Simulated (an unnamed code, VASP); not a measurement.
# Cross-check of Ba (bcc) between VASP and the unnamed code

One calculation is typed for both programs; each brings its own data sets. How far apart do they land? The cell is taken from a series of runs on this material, whose earlier steps may have relaxed, scaled, displaced or heated it; both programs get it as it stands.

Main program and level: unnamed code; plane waves, with VASP 6.6.1 beside it; PBE0.

**1. The starting structure**

The structure is cubic, space group Im-3m (No. 229). Conventional cell: a = 5.020 Å, b = 5.020 Å, c = 5.020 Å, α = 90.00°, β = 90.00°, γ = 90.00°. Ba has 8 Ba at 4.35 Å nearest.

**2. The unnamed code: single point, PBE0**

The unnamed code runs on its default PAW (the set named soft_2) files.

With cell and atoms fixed, the geometry can't cause a difference; cores, projectors, grids and the points listed under the comparison can.

The input, input.yaml:

```yaml
crystal:
  lattice:
    - [-2.5102058144, 2.5102058144, 2.5102058144]
    - [2.5102058144, -2.5102058144, 2.5102058144]
    - [2.5102058144, 2.5102058144, -2.5102058144]
  atoms:
    - { symbol: Ba, position: [0.0, 0.0, 0.0] }
basis:
  ecutwfc: 420
  xc_grid: 2
hamiltonian:
  xc: pbe0
kpoints:
  mp_grid: { grid: [6, 6, 6] }
scf:
  occupations: { method: fermi_dirac, width: 0.05 }
  max_iter: 150
output:
  forces: true
  stress: true
checkpoint:
  write: "../pbe0.run"
  compress: false
  write_wavefunctions: false
  write_every: 100000
```

The run is started by

```sh
$ dft run input.yaml --threads 4 --pin off --max-ram 9420MiB --backend cpu --events-out ev --progress --plain --runs-dir out
```

Numbers of over 12 decimals in the logs are rounded to 6 here.

Output:

```text
Warning: output.stress: scf.convergence.dr2_threshold = 1e-7 eV (the SCF's general default) is looser than the 1e-10 eV advised for a printed stress (1e-10 eV for each atom of the cell: 1). What an SCF threshold leaves in a stress goes as its square root, and in the free energy as the threshold itself, and one threshold admits the most on a small cell: [figures from the program's tests cut] Set scf.convergence.dr2_threshold to 1e-10 eV or tighter. The threshold is an SCF's pass mark: one that does not reach it within its budget of iterations ends unconverged, or closes short of it on a stop that the run arms, and scf.convergence.dr2_threshold's page says what that costs each kind of run
Warning: output.stress: scf.exx.energy_threshold = 1e-6 eV is looser than the 1e-8 eV advised for a stress under a hybrid functional (1e-8 eV for each atom of the cell: 1). Every SCF of the exchange loop can meet its threshold on dr2 while the loop round them stops early: no threshold on dr2 bounds what that leaves in the stress. Set scf.exx.energy_threshold to 1e-8 eV or tighter. The threshold is the loop's pass mark: a loop that does not reach it within its budget of cycles ends unconverged, and scf.exx.energy_threshold's page has the law
Engine: dft, aarch64-unknown-linux-gnu
Pseudopotentials: kind: paw
Pseudopotential: Ba, paw, valence charge 10, recommended cutoff 420 eV (normal), Ba.paw
Functional definition: PBE0
  parameter a = 0.25
  parameter kappa = 0.804
  parameter beta = 0.066725
  exchange = (1 - a)*pbe_x(kappa = kappa, mu = beta*pi^2/3) + a*exact_x
  correlation = pbe_c(beta = beta)
Crystal: 1 atoms, lattice volume = 63.269 Å³
Basis set: ecut = 420 eV, 1253 PW (Γ), exchange–correlation on 60×60×60 points (8 copies of the dense FFT grid, shifted against one another)
Bands: 9, of which v1, the nominal top of the filled ones, is band 5 counted from 1 (4 counted from 0)
Symmetry: 48 space group operations
Space group: Im-3m (ITA 229), of the structure as read, at distance tolerance 4.0e-5 Å
k-points: 16 of 216
Non-local potential: Ba, projectors of the file, l = 0: 3, l = 1: 2, l = 2: 2, l = 3: 2
PAW form: soft (Blöchl's): semilocal exchange-correlation on the pseudo side does not see the compensation charge
PAW frozen core: Ba, regenerated for the run's functional, and the local potential with it (the file was generated under x = pbe(κ = 0.804, μ = 0.219515), c = pbe(β = 0.066725))
PAW one-centre angular grid: Ba, 194 points (default); XC on 64 Gauss nodes
Initial density: superposition of atomic densities (neutral atoms: chi_scale 0, normalization atom), corrected by the library's trained network
Initial wavefunctions: pseudopotential atomic-orbital guess
Functional: x = pbe(κ = 0.804, μ = 0.219515), c = pbe(β = 0.066725), warm-up for x = 0.75 pbe(κ = 0.804, μ = 0.219515) + 0.25 exact, c = pbe(β = 0.066725)
SCF iter   1: F=—  HF=-5949.538897 eV  |F-HF|=—  |Δ(HF+E_count)|=         —  Δρ=1.09e-3  dr2=1.36e-3  ethr=1.77e-3  ⟨swp⟩=14.8  Hψ=1064  notcnv=3
preconditioner: auto → Kerker (q_TF=auto, 2.006 Å⁻¹)  [metal: Δε(μ)=0.034 eV  Ē_g=2.781 eV  σ=0.050 eV  W_gap=0.16  n_scr=12 (ndim 8)  ℏωp=6.6 eV  f_vac=0.000  D(μ)=1.70/eV (n_scr^D=12)]
SCF iter   2: F=—  HF=-5949.539514 eV  |F-HF|=—  |Δ(HF+E_count)|=   6.17e-4  Δρ=6.99e-4  dr2=7.09e-4  ethr=1.36e-5  ⟨swp⟩=5.1  Hψ=491  notcnv=0  defer=14
iter 3 solved again at ethr=2.94e-7 eV; its pass at ethr=7.09e-6 eV (dr2=2.94e-5 eV) is discarded
SCF iter   3: F=—  HF=-5949.539425 eV  |F-HF|=—  |Δ(HF+E_count)|=   8.89e-5  Δρ=2.58e-4  dr2=3.12e-5  ethr=2.94e-7  ⟨swp⟩=4.5  Hψ=692  notcnv=0  defer=3
SCF iter   4: F=—  HF=-5949.539420 eV  |F-HF|=—  |Δ(HF+E_count)|=   4.27e-6  Δρ=1.37e-4  dr2=9.66e-6  ethr=2.94e-7  ⟨swp⟩=2.2  Hψ=237  notcnv=0  defer=2
SCF iter   5: F=—  HF=-5949.539415 eV  |F-HF|=—  |Δ(HF+E_count)|=   5.20e-6  Δρ=1.92e-5  dr2=2.98e-7  ethr=9.66e-8  ⟨swp⟩=2.9  Hψ=249  notcnv=0  defer=1
SCF iter   6: F=—  HF=-5949.539416 eV  |F-HF|=—  |Δ(HF+E_count)|=   8.42e-7  Δρ=1.78e-5  dr2=2.56e-7  ethr=2.98e-9  ⟨swp⟩=5.2  Hψ=437  notcnv=0
SCF iter   7: F=—  HF=-5949.539416 eV  |F-HF|=—  |Δ(HF+E_count)|=   8.86e-8  Δρ=1.19e-5  dr2=9.23e-8  ethr=2.56e-9  ⟨swp⟩=2.0  Hψ=229  notcnv=0
SCF iter   8: F=—  HF=-5949.539416 eV  |F-HF|=—  |Δ(HF+E_count)|=   3.66e-8  Δρ=5.10e-6  dr2=1.46e-8  ethr=9.23e-10  ⟨swp⟩=2.9  Hψ=247  notcnv=0
SCF iter   9: F=-5949.539416 eV  HF=-5949.539416 eV  |F-HF|=5.83e-10  |Δ(HF+E_count)|=   1.26e-9  Δρ=7.66e-7  dr2=7.15e-10  ethr=1.46e-10  ⟨swp⟩=4.1  Hψ=370  notcnv=0
SCF 1 converged in 9 iterations: F = -5949.539416 eV  dr2 = 7.15e-10
  greatest PAW one-centre occupation: 0.959 electrons in one spin orbital (limit 2), on the Ba atom at site 0 (counted from 0), in its partial waves of l = 0
Initial density: handed on by an earlier stage of this run
Initial wavefunctions: those handed on with the density
Functional: x = 0.75 pbe(κ = 0.804, μ = 0.219515) + 0.25 exact, c = pbe(β = 0.066725)
Frozen-core exchange: fock
[...]
eigensolver tolerance schedule calibrated: the retry pair's looser diagonalisation under-reported the residual by θ = 0.52 (0.13/decade); ethr = c·dr2/N_el runs at the constant in force after the calibration composes with the one it found (an armed cap, an earlier calibration), c = 5.7e-2
preconditioner: auto → Kerker (q_TF=auto, 2.006 Å⁻¹)  [metal: Δε(μ)=0.078 eV  Ē_g=3.908 eV  σ=0.050 eV  W_gap=0.36  n_scr=12 (ndim 8)  ℏωp=6.6 eV  f_vac=0.000  D(μ)=0.72/eV (n_scr^D=0)]
[...]
SCF 2 converged in 5 iterations: F = -5953.217278 eV  dr2 = 2.19e-8
  greatest PAW one-centre occupation: 0.960 electrons in one spin orbital (limit 2), on the Ba atom at site 0 (counted from 0), in its partial waves of l = 0
hybrid outer 1: dexx = +5.057e-3 eV, tail = 3.05e-3 eV
Frozen-core exchange: fock
SCF iter   1: F=—  HF=-5953.223627 eV  |F-HF|=—  |Δ(HF+E_count)|=         —  Δρ=2.57e-4  dr2=8.29e-4  ethr=1.52e-4  ⟨swp⟩=2.8  Hψ=311  notcnv=0
preconditioner: auto → none  [insulator: Δε(μ)=0.152 eV  Ē_g=3.922 eV  σ=0.050 eV  W_gap=0.64  n_scr=12 (ndim 8)  ℏωp=6.6 eV  f_vac=0.000  D(μ)=0.51/eV (n_scr^D=0)]
SCF iter   2: F=-5953.225002 eV  HF=-5953.225007 eV  |F-HF|=5.21e-6  |Δ(HF+E_count)|=   1.38e-3  Δρ=1.90e-4  dr2=2.01e-4  ethr=7.55e-7  ⟨swp⟩=4.7  Hψ=335  notcnv=0
SCF 3 stopped early in 2 iterations: F = -5953.225002 eV  dr2 = 2.01e-4
hybrid outer 2: dexx = +2.155e-3 eV, tail = 3.27e-3 eV, Δε = 1.13e-1 eV (about 2.36e-2 eV left of the loop's levels)
Frozen-core exchange: fock
SCF iter   1: F=—  HF=-5953.225439 eV  |F-HF|=—  |Δ(HF+E_count)|=         —  Δρ=1.25e-4  dr2=2.25e-5  ethr=2.03e-5  ⟨swp⟩=2.2  Hψ=292  notcnv=0
preconditioner: auto → none  [insulator: Δε(μ)=0.341 eV  Ē_g=3.929 eV  σ=0.050 eV  W_gap=0.92  n_scr=12 (ndim 8)  ℏωp=6.6 eV  f_vac=0.000  D(μ)=0.21/eV (n_scr^D=0)]
SCF iter   2: F=—  HF=-5953.225440 eV  |F-HF|=—  |Δ(HF+E_count)|=   1.19e-6  Δρ=6.15e-5  dr2=1.43e-5  ethr=1.07e-7  ⟨swp⟩=3.2  Hψ=296  notcnv=0
SCF iter   3: F=—  HF=-5953.225508 eV  |F-HF|=—  |Δ(HF+E_count)|=   6.80e-5  Δρ=1.79e-5  dr2=9.00e-7  ethr=2.54e-8  ⟨swp⟩=4.1  Hψ=343  notcnv=0  defer=3
SCF iter   4: F=—  HF=-5953.225508 eV  |F-HF|=—  |Δ(HF+E_count)|=   1.69e-8  Δρ=3.60e-6  dr2=6.46e-7  ethr=2.60e-9  ⟨swp⟩=4.4  Hψ=423  notcnv=0  defer=7
SCF iter   5: F=—  HF=-5953.225511 eV  |F-HF|=—  |Δ(HF+E_count)|=   2.78e-6  Δρ=5.18e-6  dr2=6.84e-8  ethr=4.68e-11  ⟨swp⟩=5.7  Hψ=632  notcnv=0  defer=12
SCF iter   6: F=—  HF=-5953.225511 eV  |F-HF|=—  |Δ(HF+E_count)|=  8.29e-10  Δρ=4.70e-7  dr2=4.73e-8  ethr=4.68e-11  ⟨swp⟩=2.5  Hψ=252  notcnv=0  defer=3
Mixer restart at iter 6: flushing history
SCF iter   7: F=-5953.225511 eV  HF=-5953.225511 eV  |F-HF|=1.27e-10  |Δ(HF+E_count)|=   1.98e-7  Δρ=1.47e-6  dr2=5.39e-9  ethr=1.41e-12  ⟨swp⟩=5.9  Hψ=564  notcnv=0
SCF 4 converged in 7 iterations: F = -5953.225511 eV  dr2 = 5.39e-9
  Residual-converged pass: ⟨swp⟩=2.1  Hψ=186  notcnv=0  max |occ|·‖R‖ = 2.3e-6 eV (tolerance 2.4e-6 eV)  dr2=5.39e-9  dr2_onsite=1.01e-11  max |Δocc| = 9.6e-14
hybrid outer 3: dexx = +5.397e-5 eV, tail = 1.63e-8 eV, Δε = 7.05e-2 eV (about 5.75e-4 eV left of the loop's levels)
hybrid SCF converged: 3 outer / 14 inner (+9 warm-up), last move |dexx| = 5.40e-5 eV, tail = 1.63e-8 eV
Stability not checked: this state was not tested for a lower state beside it, because the functional holds exact exchange (a hybrid, or Hartree-Fock), whose exchange loop this test does not read (fock_operator; see scf.lower_state_search)
Free energy (F): -5953.225511 eV
Frozen-core exchange: fock
Harris-Foulkes:  -5953.225511 eV  (|F-HF|=1.27e-10)
Internal energy: -5953.223235 eV  (E = F + TS)
E sigma→0 (E₀):  -5953.224373 eV
Entropy (-TS):   -0.002277 eV (-2.277 meV/atom)
Fermi energy:    6.061339 eV
--- Per-component energies (eV) ---
  E_band       = -101.864102
  E_kinetic    = 166.067024
  E_local      = -376.684547  (includes V_loc(G=0)·N_el)
  E_nonlocal   = 56.728446
  E_hartree    = 118.489013
  E_xc         = -128.507157
  E_vxc        = -103.428663  (∫ρ·V_xc dr)
  E_exx        = -22.028402  (= α·E_x^exact, valence–valence)
  E_paw        = -5245.228866  (= ΣΔE_a)
  E_vpaw       = -37.467599  (= ΣTr[D̂ρ^β])
  E_aug_tail   = -0.000002  (compensation charges beyond the density's cutoff)
  E_ewald      = -521.906124
  E_core_change = -0.152620  (= ΣΔE_core)
  E_smearing   = -0.002277  (= −TS)
  E_closure    = -0.000000  (closes the sum)
  Σ components = -5953.225511   (vs F -5953.225511, Δ=0.00e0)
--- Forces (eV/Å), atoms counted from 1 ---
  atom   1  Ba    -0.00000000     0.00000000     0.00000000
  max |Σ_I F_I| component: 2.31e-33 eV/Å
--- Stress (GPa, compression-positive) ---
        0.488427      -0.000000       0.000000
        0.000000       0.488427      -0.000000
       -0.000000       0.000000       0.488427
  P = ⅓ Tr σ = 0.4884 GPa (4.884 kbar)
--- Band table (eV; the first three rows and the last of 16) ---
  k-point 0: bands = ["-25.8562", "-9.7123", "-9.7123", "-9.7123", "2.0946", "8.5298", "8.5298"]
  k-point 1: bands = ["-25.8441", "-9.8493", "-9.7518", "-9.7138", "2.6893", "8.1079", "8.1135"]
  k-point 2: bands = ["-25.8199", "-10.1023", "-9.8303", "-9.7169", "3.9923", "7.2898", "7.5186"]
  k-point 15: bands = ["-25.7731", "-10.0527", "-10.0527", "-10.0527", "4.8913", "4.8913", "10.6333"]
  guard bands above this table: 2 of the run's 9 bands. The solve was not asked for them (output.publish_guard_bands: true or output.eigenvalues: true publishes all)
```

Wall time 39 s (4 threads of Arm Neoverse V2, overloaded host).

The run ends at a pressure of 0.49 GPa.

**3. VASP: single point, PBE0**

The same cell, functional, mesh and smearing now go to VASP, with its own data sets.

Lines of VASP's logs that name or quote its potential files are left out.

The run reads the wave functions of an earlier VASP run, which isn't shown here.

The input, INCAR:

```
SYSTEM = Ba
PREC = Accurate
ENCUT = 400
EDIFF = 1E-06
NELM = 100
ISMEAR = -1
SIGMA = 0.05
LREAL = .FALSE.
ALGO = Normal
LHFCALC = .TRUE.
AEXX = 0.25
GGA = PE
LASPH = .TRUE.
NBANDS = 11
PRECFOCK = Fast
LORBIT = 11
LWAVE = .FALSE.
LCHARG = .FALSE.
KPAR = 8
ISIF = 2
```

The input, POSCAR:

```
Ba
1.0
   -2.5102058144      2.5102058144      2.5102058144
    2.5102058144     -2.5102058144      2.5102058144
    2.5102058144      2.5102058144     -2.5102058144
Ba
1
Direct
    0.0000000000      0.0000000000      0.0000000000
```

The input, KPOINTS:

```
Automatic mesh
0
Gamma
6 6 6
0 0 0
```

The projector-augmented-wave data sets are Ba_sv (PBE family, release 64).

The run is started by

```sh
$ mpirun -np 8 vasp_std
```

Output:

```text
[banner, memory and clock lines left out]
running    8 mpi-ranks, on    1 nodes
 distrk:  each k-point on    1 cores,    8 groups
 distr:  one band on    1 cores,    1 groups

 POSCAR found type information on POSCAR Ba
 POSCAR found :  1 types and       1 ions
|                                                                             |
|           W    W    AA    RRRRR   N    N  II  N    N   GGGG   !!!           |
|           W    W   A  A   R    R  NN   N  II  NN   N  G    G  !!!           |
|           W    W  A    A  R    R  N N  N  II  N N  N  G       !!!           |
|           W WW W  AAAAAA  RRRRR   N  N N  II  N  N N  G  GGG   !            |
|           WW  WW  A    A  R   R   N   NN  II  N   NN  G    G                |
|           W    W  A    A  R    R  N    N  II  N    N   GGGG   !!!           |
|                                                                             |
|     For optimal performance we recommend to set                             |
|       NCORE = 2 up to number-of-cores-per-socket                            |
|     NCORE specifies how many cores store one orbital (NPAR=cpu/NCORE).      |
|     This setting can greatly improve the performance of VASP for DFT.       |
|     The default, NCORE=1 might be grossly inefficient on modern             |
|     multi-core architectures or massively parallel machines. Do your        |
|     Unfortunately you need to use the default for GW and RPA                |
|     calculations (for HF NCORE is supported but not extensively tested      |
|     yet).                                                                   |
|                                                                             |

 LDA part: xc-table for (Slater+PW92), standard interpolation
 found WAVECAR, reading the header
 POSCAR, INCAR and KPOINTS ok, starting setup
 FFT: planning ... GRIDC
 FFT: planning ... GRID_SOFT
 FFT: planning ... GRID
 reading WAVECAR
 the WAVECAR file was read successfully
 initial charge from wavefunction
 entering main loop
       N       E                     dE             d eps       ncg     rms          rms(c)
DAV:   1    -0.179007180306E+01   -0.17901E+01   -0.15108E-01   371   0.212E+00    0.126E-01
DAV:   2    -0.179551679851E+01   -0.54450E-02   -0.10535E-02   413   0.404E-01    0.130E-01
DAV:   3    -0.179674402000E+01   -0.12272E-02   -0.82841E-04   393   0.143E-01    0.847E-02
DAV:   4    -0.179805184895E+01   -0.13078E-02   -0.22578E-04   382   0.772E-02    0.536E-02
DAV:   5    -0.179816918262E+01   -0.11733E-03   -0.69327E-05   390   0.439E-02    0.327E-02
DAV:   6    -0.179815597127E+01    0.13211E-04   -0.17189E-05   403   0.232E-02    0.203E-02
DAV:   7    -0.179815014837E+01    0.58229E-05   -0.50914E-06   404   0.127E-02    0.127E-02
DAV:   8    -0.179814812195E+01    0.20264E-05   -0.15933E-06   385   0.729E-03    0.802E-03
DAV:   9    -0.179814747700E+01    0.64495E-06   -0.50969E-07   194   0.447E-03
   1 F= -.17981475E+01 E0= -.17971262E+01  d E =-.204250E-02
```

Parts of OUTCAR (step 3):

```text
ion  position               nearest neighbor table
   1  0.000  0.000  0.000-

  LATTYP: Found a body centered cubic cell.
 ALAT       =     5.0204116288

 Subroutine GETGRP returns: Found 48 space group operations
 (whereof 48 operations were pure point group operations)

The static configuration has the point symmetry O_h .

 Found     16 irreducible k-points:

   k-points           NKPTS =     16   k-points in BZ     NKDIM =    216   number of bands    NBANDS=     11

   dimension x,y,z NGX =    28 NGY =   28 NGZ =   28
   dimension x,y,z NGXF=    56 NGYF=   56 NGZF=   56

   ENCUT  =  400.0 eV  29.40 Ry    5.42 a.u.   7.09  7.09  7.09*2*pi/ulx,y,z

   NELECT =      10.0000    total number of electrons

 k-points in reciprocal lattice and weights: Automatic mesh
   0.00000000  0.00000000  0.00000000       0.005
   0.16666667  0.00000000  0.00000000       0.056
   0.33333333  0.00000000  0.00000000       0.056
   0.50000000  0.00000000  0.00000000       0.028
   0.16666667  0.16666667  0.00000000       0.111
   0.33333333  0.16666667 -0.00000000       0.222
   0.33333333  0.33333333  0.00000000       0.037
   0.16666667  0.16666667  0.16666667       0.037
   0.33333333  0.16666667  0.16666667       0.056
[...]
0.50000000  0.50000000  0.33333333       0.056
   0.50000000  0.50000000  0.50000000       0.005

  exchange ACFDT corr.  =         0.00000000  see jH, gK, PRB 81, 115126

 average (electrostatic) potential at core
       1 -35.5705

 E-fermi :   1.9129

 k-point     1 :       0.0000    0.0000    0.0000
  band No.  band energies     occupation
      1     -30.0459      2.00000
      2     -13.9004      2.00000
      3     -13.9004      2.00000
      4     -13.9004      2.00000
      5      -2.0817      2.00000
      6       4.3515      0.00000
      7       4.3515      0.00000
      8       4.3515      0.00000
      9       5.7780      0.00000
     10       5.7780      0.00000
    ...

 k-point     2 :       0.1667    0.0000    0.0000
  band No.  band energies     occupation
      1     -30.0338      2.00000
      2     -14.0373      2.00000
      3     -13.9401      2.00000
      4     -13.9018      2.00000
      5      -1.4916      2.00000
      6       3.9461      0.00000
      7       3.9565      0.00000
      8       4.8951      0.00000
      9       5.4181      0.00000
     10       5.7534      0.00000
    ...

 k-point     3 :       0.3333    0.0000    0.0000
  band No.  band energies     occupation
      1     -30.0096      2.00000
      2     -14.2903      2.00000
      3     -14.0182      2.00000
      4     -13.9051      2.00000
      5      -0.1849      2.00000
      6       3.1407      0.00000
      7       3.3461      0.00000
      8       5.7223      0.00000
      9       5.9788      0.00000
     10       6.4157      0.00000
    ...

  Total        0.1878892      0.1878892      0.1878892      0.0000000      0.0000000      0.0000000
  in kB        4.7579986      4.7579986      4.7579986      0.0000000      0.0000000      0.0000000
  external PRESSURE =       4.7579986 kB  Pullay stress =       0.0000000 kB

  energy-cutoff  :      400.00
  volume of cell :       63.27
      direct lattice vectors                 reciprocal lattice vectors
    -2.510205814  2.510205814  2.510205814     0.000000000  0.199186854  0.199186854
     2.510205814 -2.510205814  2.510205814     0.199186854  0.000000000  0.199186854
     2.510205814  2.510205814 -2.510205814     0.199186854  0.199186854  0.000000000

 POSITION                                       TOTAL-FORCE (eV/Angst)
 -----------------------------------------------------------------------------------
      0.00000      0.00000      0.00000         0.000000     -0.000000      0.000000
 -----------------------------------------------------------------------------------
    total drift:                                0.000000     -0.000000      0.000000

  FREE ENERGIE OF THE ION-ELECTRON SYSTEM (eV)
  ---------------------------------------------------
  free  energy   TOTEN  =        -1.7981474770 eV

  energy  without entropy=       -1.7961049794  energy(sigma->0) =       -1.79712623

 total charge
# of ion       s       p       d       tot
------------------------------------------
    1        2.066   5.561   0.237   7.864

[... 3 further parts left out ...]
```

The k-mesh is coarse for unscreened exact exchange, which converges slowly with it. The k-mesh is coarse for a metal. Harder data sets than Ba_sv exist (the GW ones), and pressures, volumes and forces can shift noticeably with them.

**4. Comparison**

Known differences besides the potentials themselves: exact exchange at q = 0 is treated differently, which shows on coarse meshes; VASP keeps PBE cores, the unnamed code makes them for the functional; the cutoff is 420 eV in the unnamed code and 400 eV in VASP; VASP takes a coarser grid for exact exchange (PRECFOCK = Fast). Total energies have different zeros and are not compared.

Compared:

```tsv
quantity	unnamed code	VASP	difference
pressure (GPa)	0.49	0.48	+0.01
```

**5. What came out**

| Quantity | Value |
| --- | --- |
| difference in pressure (single point, PBE0) | 0.013 GPa |

**Reading.** The difference in pressure is 0.013 GPa (single point, PBE0), within the 1 GPa picked in this series as the mark of a large difference. How closely two codes agree says nothing of how well the functional describes the real material.

[Lines on the potential files, build, host, timing and source positions are cut from VASP's logs without a mark.]

[Logs are printed without paths, hosts, clocks, repeated set-up lines and the standing remarks that a program may print on its own settings, such as how far it seeks lower states.]

[Hosts, paths, dates, database ids (printed as entryN), source tags and the programs' standing remarks are cut or masked in the printed files.]

[VASP runs that did not converge can be left out without a line of their own.]
